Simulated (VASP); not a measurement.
# MgBr2 (P-3m1) in VASP: further runs

Runs on MgBr2. Level: PBE. Tasks: single point, relaxation of cell and atoms.

Program: VASP 6.6.1. These are calculated values, not measurements. Logs are shortened: lines on timing, memory, paths and dates and some standing lists are left out, and cuts for length are marked.

## Step 1: The crystal as given

Symmetry: P-3m1, No. 164, trigonal system. The conventional cell has a = 3.883 Å, b = 3.883 Å, c = 7.273 Å, α = 90.00°, β = 90.00°, γ = 120.00°. Mg (site symmetry -3m) has 6 Br at 2.70 Å as nearest neighbours. Around Br (site symmetry 3m) lie 3 Mg at 2.70 Å.

The cell comes from a database or a generator and needn't be the stable form of this composition.

## Step 2: Single point, PBE

File INCAR:

```
SYSTEM = MgBr2
PREC = Accurate
ENCUT = 520
EDIFF = 1E-7
ISMEAR = 0
SIGMA = 0.02
LREAL = .False.
LASPH = .True.
NELM = 100
ALGO = Fast
ISIF = 2
LWAVE = .False.
LCHARG = .False.
GGA = PE
NBANDS = 15
```

File KPOINTS:

```
regular mesh
0
Gamma
  9 9 4
  0 0 0
```

File POSCAR:

```
MgBr2
1.0
    3.8831247218      0.0000000000      0.0000000000
   -1.9415623609      3.3628846551      0.0000000000
    0.0000000000      0.0000000000      7.2725267283
Mg Br
1 2
Direct
    0.0000000000      0.0000000000      0.0000000000
    0.3333333333      0.6666666667      0.2072317629
    0.6666666667      0.3333333333      0.7927682371
```

Potentials or basis: VASP PAW PBE potentials, release 64 (Mg, Br).

Started as:

```bash
> cat potpaw_PBE.64/Mg/POTCAR potpaw_PBE.64/Br/POTCAR > POTCAR
> mpirun -np 1 vasp_std > vasp.out
```

OUTCAR:

```text
SYSTEM = MgBr2
   PREC = Accurate
   ENCUT = 520
   EDIFF = 1E-7
   ISMEAR = 0
   LREAL = .False.
   LASPH = .True.
   NELM = 100
   ISIF = 2
   GGA = PE

 ion  position               nearest neighbor table
   1  0.000  0.000  0.000-   2 2.70   3 2.70   2 2.70   3 2.70   3 2.70   2 2.70
   2  0.333  0.667  0.207-   1 2.70   1 2.70   1 2.70
   3  0.667  0.333  0.793-   1 2.70   1 2.70   1 2.70

  LATTYP: Found a hexagonal cell.
 ALAT       =     3.8831247218
 C/A-ratio  =     1.8728542731

  Lattice vectors:

 A1 = (   3.8831247218,   0.0000000000,   0.0000000000)
 A2 = (  -1.9415623609,   3.3628846551,   0.0000000000)
 A3 = (   0.0000000000,   0.0000000000,   7.2725267283)

Analysis of symmetry for initial positions (statically):
=====================================================================
 Subroutine PRICEL returns:
 Original cell was already a primitive cell.

 Routine SETGRP: Setting up the symmetry group for a
 hexagonal supercell.

 Subroutine GETGRP returns: Found 12 space group operations
 (whereof 12 operations were pure point group operations)
 out of a pool of 24 trial point group operations.

The static configuration has the point symmetry D_3d.

Analysis of symmetry for dynamics (positions and initial velocities):
=====================================================================
 Subroutine PRICEL returns:
 Original cell was already a primitive cell.

 Routine SETGRP: Setting up the symmetry group for a
 hexagonal supercell.

 Subroutine GETGRP returns: Found 12 space group operations
 (whereof 12 operations were pure point group operations)
 out of a pool of 24 trial point group operations.

The dynamic configuration has the point symmetry D_3d.

 Subroutine INISYM returns: Found 12 space group operations
 (whereof 12 operations are pure point group operations),
 and found     1 'primitive' translations

----------------------------------------------------------------------------------------

                                     Primitive cell

  volume of cell :      94.9683

  direct lattice vectors                    reciprocal lattice vectors
     3.883124722  0.000000000  0.000000000     0.257524564  0.148681876  0.000000000
    -1.941562361  3.362884655  0.000000000     0.000000000  0.297363752  0.000000000
     0.000000000  0.000000000  7.272526728     0.000000000  0.000000000  0.137503792

  length of vectors
     3.883124722  3.883124722  7.272526728     0.297363752  0.297363752  0.137503792

  position of ions in fractional coordinates (direct lattice)
     0.000000000  0.000000000  0.000000000
     0.333333333  0.666666667  0.207231763
     0.666666667  0.333333333  0.792768237

  ion indices of the primitive-cell ions
   primitive index   ion index
                 1           1
                 2           2
                 3           3

----------------------------------------------------------------------------------------

 KPOINTS: regular mesh

Automatic generation of k-mesh.
 Grid dimensions read from file:
 generate k-points for:    9    9    4

 Generating k-lattice:

  Cartesian coordinates                     Fractional coordinates (reciprocal lattice)
     0.028613840  0.016520208  0.000000000     0.111111111  0.000000000  0.000000000
     0.000000000  0.033040417  0.000000000     0.000000000  0.111111111  0.000000000
     0.000000000  0.000000000  0.034375948     0.000000000  0.000000000  0.250000000

  Length of vectors
     0.033040417  0.033040417  0.034375948

  Shift w.r.t. Gamma in fractional coordinates (k-lattice)
     0.000000000  0.000000000  0.000000000

 Subroutine IBZKPT returns following result:
 ===========================================

 Found     43 irreducible k-points:

 Following reciprocal coordinates:
            Coordinates               Weight
  0.000000  0.000000  0.000000      1.000000
  0.111111 -0.000000  0.000000      6.000000
  0.222222  0.000000  0.000000      6.000000
  0.333333  0.000000  0.000000      6.000000
  0.444444  0.000000  0.000000      6.000000
  0.111111  0.111111  0.000000      6.000000
[... 16 lines left out ...]
  0.222222  0.111111  0.250000     12.000000
 -0.111111  0.333333  0.250000     12.000000
 [... further k-points ...]
   k-points           NKPTS =     43   k-points in BZ     NKDIM =     43   number of bands    NBANDS=     15
   number of dos      NEDOS =    301   number of ions     NIONS =      3
   total plane-waves  NPLWV =  48600
   dimension x,y,z NGX =    30 NGY =   30 NGZ =   54
   dimension x,y,z NGXF=    60 NGYF=   60 NGZF=  108
   ions per type =               1   2
   NGX,Y,Z   is equivalent  to a cutoff of  12.84, 12.84, 12.34 a.u.
   NGXF,Y,Z  is equivalent  to a cutoff of  25.69, 25.69, 24.69 a.u.
 SYSTEM =  MgBr2
   PREC   = accura    normal or accurate (medium, high low for compatibility)
   ISTART =      0    job   : 0-new  1-cont  2-samecut
   ICHARG =      2    charge: 1-file 2-atom 10-const
   ISPIN  =      1    spin polarized calculation?
   LNONCOLLINEAR =      F non collinear calculations
   LSORBIT =      F    spin-orbit coupling
   LASPH  =      T    aspherical Exc in radial PAW
   ENCUT  =  520.0 eV  38.22 Ry    6.18 a.u.   7.22  7.22 13.52*2*pi/ulx,y,z
   NELM   =    100;   NELMIN=  2; NELMDL= -5     # of ELM steps
   EDIFF  = 0.1E-06   stopping-criterion for ELM
   LREAL  =      F    real-space projection
   EDIFFG = 0.1E-05   stopping-criterion for IOM
   NSW    =      0    number of steps for IOM
   IBRION =     -1    ionic relax: 0-MD 1-quasi-New 2-CG
   NFREE  =      0    steps in history (QN), initial steepest desc. (CG)
   ISIF   =      2    stress and relaxation
   ISYM   =      2    0-nonsym 1-usesym 2-fastsym
   POTIM  = 0.5000    time-step for ionic-motion
   TEBEG  =    0.0;   TEEND  =   0.0 temperature during run
   PSTRESS=    0.0 pullay stress
   NELECT =      16.0000    total number of electrons
   NUPDOWN=      -1.0000    fix difference up-down
   EMIN   =  10.00;   EMAX   =-10.00  energy-range for DOS
   EFERMI =   0.00;   METHOD = LEGACY
   ISMEAR =     0;   SIGMA  =   0.02  broadening in eV -4-tet -1-fermi 0-gaus
   EFERMI_NEDOS =   21; number of points for ismear=-14 and -15
   IALGO  =     68    algorithm
   IMIX   =      4    mixing-type and parameters
     AMIX     =   0.40;   BMIX     =  1.00
     AMIX_MAG =   1.60;   BMIX_MAG =  1.00
  volume/ion in A,a.u.               =      31.66       213.63
  Fermi-wavevector in a.u.,A,eV,Ry     =   0.904181  1.708654 11.123347  0.817543
  Thomas-Fermi vector in A             =   2.027597
   LORBIT       =      0    0 simple, 1 ext, 2 COOP (PROOUT), +10 PAW based schemes
   GGA     = PE    functional components
   LHFCALC =     F    Hartree Fock is set to
   AEXX    =    0.0000 exact exchange contribution
   IVDW    =     0    specifies the selected vdW correction
   LEPSILON=     F    determine dielectric tensor
   LRPA    =     F    only Hartree local field effects (RPA)
 non-spin polarized calculation
 RMM-DIIS sequential band-by-band and
 Gauss-broadening in eV      SIGMA  =   0.02
  energy-cutoff  :      520.00
  volume of cell :       94.97
 maximum number of plane-waves:      2589
 NGX is ok and might be reduce to    30
   NGX = 15   NGY = 15   NGZ = 27

 number of electron      15.9999997 magnetization

 Free energy of the ion-electron system (eV)
  ---------------------------------------------------
  ext. energy  EPLUGINS =         0.00000000
  ---------------------------------------------------
  free energy    TOTEN  =        -9.31946854 eV

  energy without entropy =       -9.31946854  energy(sigma->0) =       -9.31946854

 E-fermi :  -1.0369     XC(G=0):  -7.4910

 val. band max:       -1.1516735421   @ k =   0.0000   0.0000   0.0000
 cond. band min:       3.3120174953   @ k =   0.0000   0.0000   0.0000
 fundamental gap:      4.4636910374
 Fermi energy:        -1.0369187351

 k-point     1 :       0.0000    0.0000    0.0000
  band No.  band energies     occupation
      1     -14.6302      2.00000
      2     -14.1197      2.00000
      3      -3.9631      2.00000
      4      -1.4759      2.00000
      5      -1.4759      2.00000
      6      -1.3329      2.00000
      7      -1.1517      2.00000
      8      -1.1517      2.00000
      9       3.3120      0.00000
     10       4.9366      0.00000
     11       7.5027      0.00000
     12       7.7289      0.00000
     13       7.7289      0.00000
     14       9.0634      0.00000
     15       9.0645      0.00000

 k-point     2 :       0.1111   -0.0000    0.0000
  band No.  band energies     occupation
      1     -14.5778      2.00000
      2     -14.0928      2.00000
      3      -3.9039      2.00000
      4      -1.9267      2.00000
      5      -1.5902      2.00000
      6      -1.5160      2.00000
      7      -1.2776      2.00000
      8      -1.1813      2.00000
      9       3.7848      0.00000
     10       5.4074      0.00000
     11       6.8418      0.00000
     12       7.9439      0.00000
     13       8.2230      0.00000
     14       8.5335      0.00000
     15       9.3042      0.00000
[... 365 lines left out ...]
      3      -3.7925      2.00000
      4      -3.1569      2.00000
      5      -2.4705      2.00000
      6      -1.9508      2.00000
      7      -1.5747      2.00000
      8      -1.4012      2.00000
      9       5.1095      0.00000
     10       5.6697      0.00000
     11       7.0278      0.00000
     12       7.6159      0.00000
     13       7.9945      0.00000
     14       8.5287      0.00000
     15       9.5654      0.00000

 k-point    24 :      -0.1111    0.3333    0.2500
  band No.  band energies     occupation
      1     -14.3125      2.00000
      2     -13.9869      2.00000
      3      -3.8165      2.00000
      4      -3.0837      2.00000
      5      -2.5336      2.00000
      6      -1.9184      2.00000
      7      -1.6181      2.00000
      8      -1.3828      2.00000
      9       4.9899      0.00000
     10       6.3150      0.00000
     11       6.6696      0.00000
     12       7.2837      0.00000
     13       8.0845      0.00000
     14       8.5014      0.00000
     15       8.9292      0.00000

 [... further k-points ...]

------------------------ aborting loop because EDIFF is reached ----------------------------------------

  FORCE on cell =-STRESS in cart. coord.  units (eV):
  Direction    XX          YY          ZZ          XY          YZ          ZX
  --------------------------------------------------------------------------------------
  -------------------------------------------------------------------------------------
  Total       -0.0650939     -0.0650939     -0.0512712      0.0000000      0.0000000      0.0000000
  in kB       -1.0981775     -1.0981775     -0.8649792      0.0000000      0.0000000      0.0000000
  external PRESSURE =      -1.0204447 kB  Pullay stress =       0.0000000 kB

 VOLUME and BASIS-vectors are now :
 -----------------------------------------------------------------------------
  energy-cutoff  :      520.00
  volume of cell :       94.97
      direct lattice vectors                 reciprocal lattice vectors
     3.883124722  0.000000000  0.000000000     0.257524564  0.148681876  0.000000000
    -1.941562361  3.362884655  0.000000000     0.000000000  0.297363752  0.000000000
     0.000000000  0.000000000  7.272526728     0.000000000  0.000000000  0.137503792

 POSITION                                       TOTAL-FORCE (eV/Angst)
 -----------------------------------------------------------------------------------
      0.00000      0.00000      0.00000        -0.000000      0.000000      0.000000
     -0.00000      2.24192      1.50710         0.000000     -0.000000     -0.015592
      1.94156      1.12096      5.76543         0.000000      0.000000      0.015592
 -----------------------------------------------------------------------------------
    total drift:                                0.000000     -0.000000      0.000000

  FREE ENERGIE OF THE ION-ELECTRON SYSTEM (eV)
  ---------------------------------------------------
  free  energy   TOTEN  =        -9.3194685359 eV

  energy  without entropy=       -9.3194685359  energy(sigma->0) =       -9.31946854
```

Wall time 43 s (1 thread of Intel Xeon Platinum 8488C (Sapphire Rapids), shared host); peak memory 0.24 GiB.

What came out:

```yaml
Free_energy: -9.3195 eV
Pressure: -0.1 GPa
Largest_force: 0.016 eV/Å
Band_gap_on_the_k_mesh: 4.46 eV, direct
```

Forces on the atoms (eV/Å):
```
Mg   0.000  0.000  0.000
Br   0.000  0.000 -0.016
Br   0.000  0.000  0.016
```

Caveat: an odd mesh through Γ misses points on the zone boundary, where band edges often lie; this functional lacks dispersion, which binds the layers, so the pressure and a relaxed spacing across them are unreliable.

(Continued in part 2 of 2.)
